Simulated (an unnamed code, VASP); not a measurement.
# CoAs3 in two plane-wave programs, part 3 of 3

One calculation is typed for both programs; each brings its own data sets. How far apart do they land? The two relaxations start from unlike cells of this crystal (the structure described is the unnamed code's start), so only their ends are compared.

VASP 6.6.1 and the unnamed code.

So far: The starting structure; the unnamed code: relaxation of cell and atoms, LDA; VASP: relaxation of cell and atoms, LDA; Side by side; the unnamed code: relaxation of cell and atoms, PBE.

### 6. VASP: relaxation of cell and atoms, PBE

Level of this step: PBE, no spin polarisation; plane waves and PAW (Co, As) (VASP).

Its own start cell and the same functional, mesh and smearing now go to VASP, with its own data sets.

File INCAR:

```
SYSTEM = CoAs3
PREC = Accurate
ENCUT = 600
EDIFF = 1E-07
NELM = 120
ISMEAR = 0
SIGMA = 0.1
LREAL = .FALSE.
ALGO = Normal
GGA = PE
NBANDS = 64
LASPH = .TRUE.
LORBIT = 11
LWAVE = .FALSE.
LCHARG = .FALSE.
ISIF = 3
IBRION = 2
NSW = 80
EDIFFG = -0.005
GGA_COMPAT = .FALSE.
NELMIN = 4
KPAR = 4
```

File POSCAR:

```
CoAs3
1.0
   -4.1345175160      4.1345175160      4.1345175160
    4.1345175160     -4.1345175160      4.1345175160
    4.1345175160      4.1345175160     -4.1345175160
Co As
4 12
Direct
    0.5000000000      0.5000000000      0.5000000000
    0.0000000000      0.0000000000      0.5000000000
    0.5000000000      0.0000000000      0.0000000000
    0.0000000000      0.5000000000      0.0000000000
    0.4931971532      0.1519539083      0.3412432449
    0.8107107854      0.1519539083      0.6587568771
    0.5068028468      0.8480459697      0.6587568771
    0.1892890926      0.8480459697      0.3412431229
    0.3412432449      0.4931971532      0.1519539083
    0.6587568771      0.8107107854      0.1519539083
    0.6587568771      0.5068028468      0.8480459697
    0.3412432449      0.1892893366      0.8480460917
    0.1519539083      0.3412432449      0.4931971532
    0.1519539083      0.6587568771      0.8107107854
    0.8480459697      0.6587568771      0.5068028468
    0.8480460917      0.3412431229      0.1892892146
```

File KPOINTS:

```
Automatic mesh
0
Gamma
6 6 6
0 0 0
```

Potentials, in the order of the species: Co and As (PBE family, release 64).

Run with:

```console
$ mpirun -np 4 vasp_std
```

Numbers of over 12 decimals in the logs are rounded to 6 here.

Output:

```text
[banner, memory and clock lines left out]
running    4 mpi-ranks, on    1 nodes
[...]
LDA part: xc-table for (Slater+PW92), standard interpolation
 POSCAR, INCAR and KPOINTS ok, starting setup
[...]
entering main loop
       N       E                     dE             d eps       ncg     rms          rms(c)
DAV:   1     0.772079899335E+03    0.77208E+03   -0.41599E+04  2304   0.159E+03
DAV:   2     0.630675569330E+01   -0.76577E+03   -0.72932E+03  2352   0.362E+02
DAV:   3    -0.886435738517E+02   -0.94950E+02   -0.87456E+02  2800   0.135E+02
DAV:   4    -0.942613285303E+02   -0.56178E+01   -0.55062E+01  2856   0.310E+01
[...]
DAV:  17    -0.890761516709E+02   -0.35795E-06   -0.50265E-07  2464   0.379E-03    0.207E-03
DAV:  18    -0.890761518321E+02   -0.16121E-06   -0.67545E-08  1824   0.156E-03    0.824E-04
DAV:  19    -0.890761518517E+02   -0.19613E-07   -0.23319E-08  1592   0.982E-04
   1 F= -.89076152E+02 E0= -.89075655E+02  d E =-.890762E+02
[...]
DAV:   8    -0.890761700692E+02    0.29698E-06   -0.32723E-07  2208   0.359E-03    0.809E-04
DAV:   9    -0.890761699827E+02    0.86555E-07   -0.30106E-08  1528   0.229E-03
   2 F= -.89076170E+02 E0= -.89075668E+02  d E =-.181310E-04
 trial-energy change:   -0.000018  1 .order   -0.000008   -0.000084    0.000068
 step:   0.6435(harm=  0.5539)  dis= 0.00013  next Energy=   -89.076182 (dE=-0.298E-04)
[...]
N       E                     dE             d eps       ncg     rms          rms(c)
DAV:   1    -0.890762650315E+02   -0.94962E-04   -0.86610E-04  2760   0.262E-01    0.848E-02
DAV:   2    -0.890767571669E+02   -0.49214E-03   -0.20863E-03  3208   0.606E-01    0.212E-01
DAV:   3    -0.890761795934E+02    0.57757E-03   -0.11898E-03  3120   0.487E-01    0.151E-02
DAV:   4    -0.890761832833E+02   -0.36899E-05   -0.12291E-04  2520   0.317E-02    0.181E-02
DAV:   5    -0.890761796442E+02    0.36392E-05   -0.82488E-06  3312   0.333E-02    0.412E-03
DAV:   6    -0.890761797806E+02   -0.13643E-06   -0.15580E-06  2488   0.469E-03    0.203E-03
DAV:   7    -0.890761796825E+02    0.98123E-07   -0.53951E-08  1504   0.199E-03
   3 F= -.89076180E+02 E0= -.89075680E+02  d E =-.278308E-04
[...]
reached required accuracy - stopping structural energy minimisation
```

OUTCAR, selected parts (step 6):

```text
  Total        0.0237301      0.0237301      0.0237301     -0.0000000      0.0000000      0.0000000
  in kB        0.1345561      0.1345561      0.1345561     -0.0000000      0.0000000      0.0000000
  external PRESSURE =       0.1345561 kB  Pullay stress =       0.0000000 kB

 POSITION                                       TOTAL-FORCE (eV/Angst)
 -----------------------------------------------------------------------------------
      2.06690      2.06690      2.06690        -0.000000     -0.000000      0.000000
      2.06690      2.06690     -2.06690        -0.000000     -0.000000      0.000000
     -2.06690      2.06690      2.06690        -0.000000     -0.000000      0.000000
      2.06690     -2.06690      2.06690        -0.000000     -0.000000      0.000000
     -0.00000      2.82122      1.25616        -0.000000     -0.001177     -0.001939
      0.00000      5.44637      1.25616        -0.000000      0.001177     -0.001939
      4.13380      1.31257      2.87763         0.000000      0.001177      0.001939
      4.13380     -1.31257      2.87763        -0.000000     -0.001177      0.001939
      1.25616     -0.00000      2.82122        -0.001939     -0.000000     -0.001177
      1.25616      0.00000      5.44637        -0.001939     -0.000000      0.001177
      2.87763      4.13380      1.31257         0.001939      0.000000      0.001177
      2.87763      4.13380     -1.31257         0.001939     -0.000000     -0.001177
      2.82122      1.25616     -0.00000        -0.001177     -0.001939     -0.000000
      5.44637      1.25616      0.00000         0.001177     -0.001939      0.000000
      1.31257      2.87763      4.13380         0.001177      0.001939      0.000000
     -1.31257      2.87763      4.13380        -0.001177      0.001939      0.000000
 -----------------------------------------------------------------------------------
    total drift:                               -0.000001     -0.000087     -0.000088

  FREE ENERGIE OF THE ION-ELECTRON SYSTEM (eV)
  ---------------------------------------------------
  free  energy   TOTEN  =       -89.0761796825 eV

  energy  without entropy=      -89.0751799430  energy(sigma->0) =      -89.07567981

[... 2 parts as in an earlier step ...]

[... 2 further parts left out ...]
[key lines of the parts left out:]
E-fermi :   6.5594
```

### 7. Side by side

What differs besides the data sets and the points named for the pairs above, as far as they apply: the data sets hold 248 valence electrons in the unnamed code (on its default PAW (the set named soft_2) files) and 96 in VASP. Total energies have different zeros and are not compared.

Both answers:

| quantity | unnamed code | VASP | difference |
| --- | --- | --- | --- |
| volume (Å³) | 282.19 | 282.56 | -0.13 % |
| edge a after relaxation, in the typed setting (Å) | 7.157 | 7.160 | -0.04 % |

### 8. What came out

| Property | Result |
| --- | --- |
| difference in volume (relaxation of cell and atoms, LDA) | -0.28 % |
| difference in volume (relaxation of cell and atoms, PBE) | -0.13 % |

What this shows: The difference in volume is -0.28 % (relaxation of cell and atoms, LDA), within the 1.2 % picked in this series as the mark of a large difference, as far as the stopping tolerances let one tell. The data sets hold unlike numbers of valence electrons (248 in the unnamed code and 96 in VASP), so part of the differences may come from the potentials. 1 further pair of this series is not shown here. Such differences can come from data sets, numerical settings and the points named under the comparisons, not from the functional's error against experiment.

[Lines on the potential files, build, host, timing and source positions are cut from VASP's logs without a mark.]

[Logs are printed without paths, hosts, clocks, repeated set-up lines and the standing remarks that a program may print on its own settings, such as how far it seeks lower states.]

[Hosts, paths, dates, database ids (printed as entryN), source tags and the programs' standing remarks are cut or masked in the printed files.]

[VASP runs that did not converge can be left out without a line of their own.]
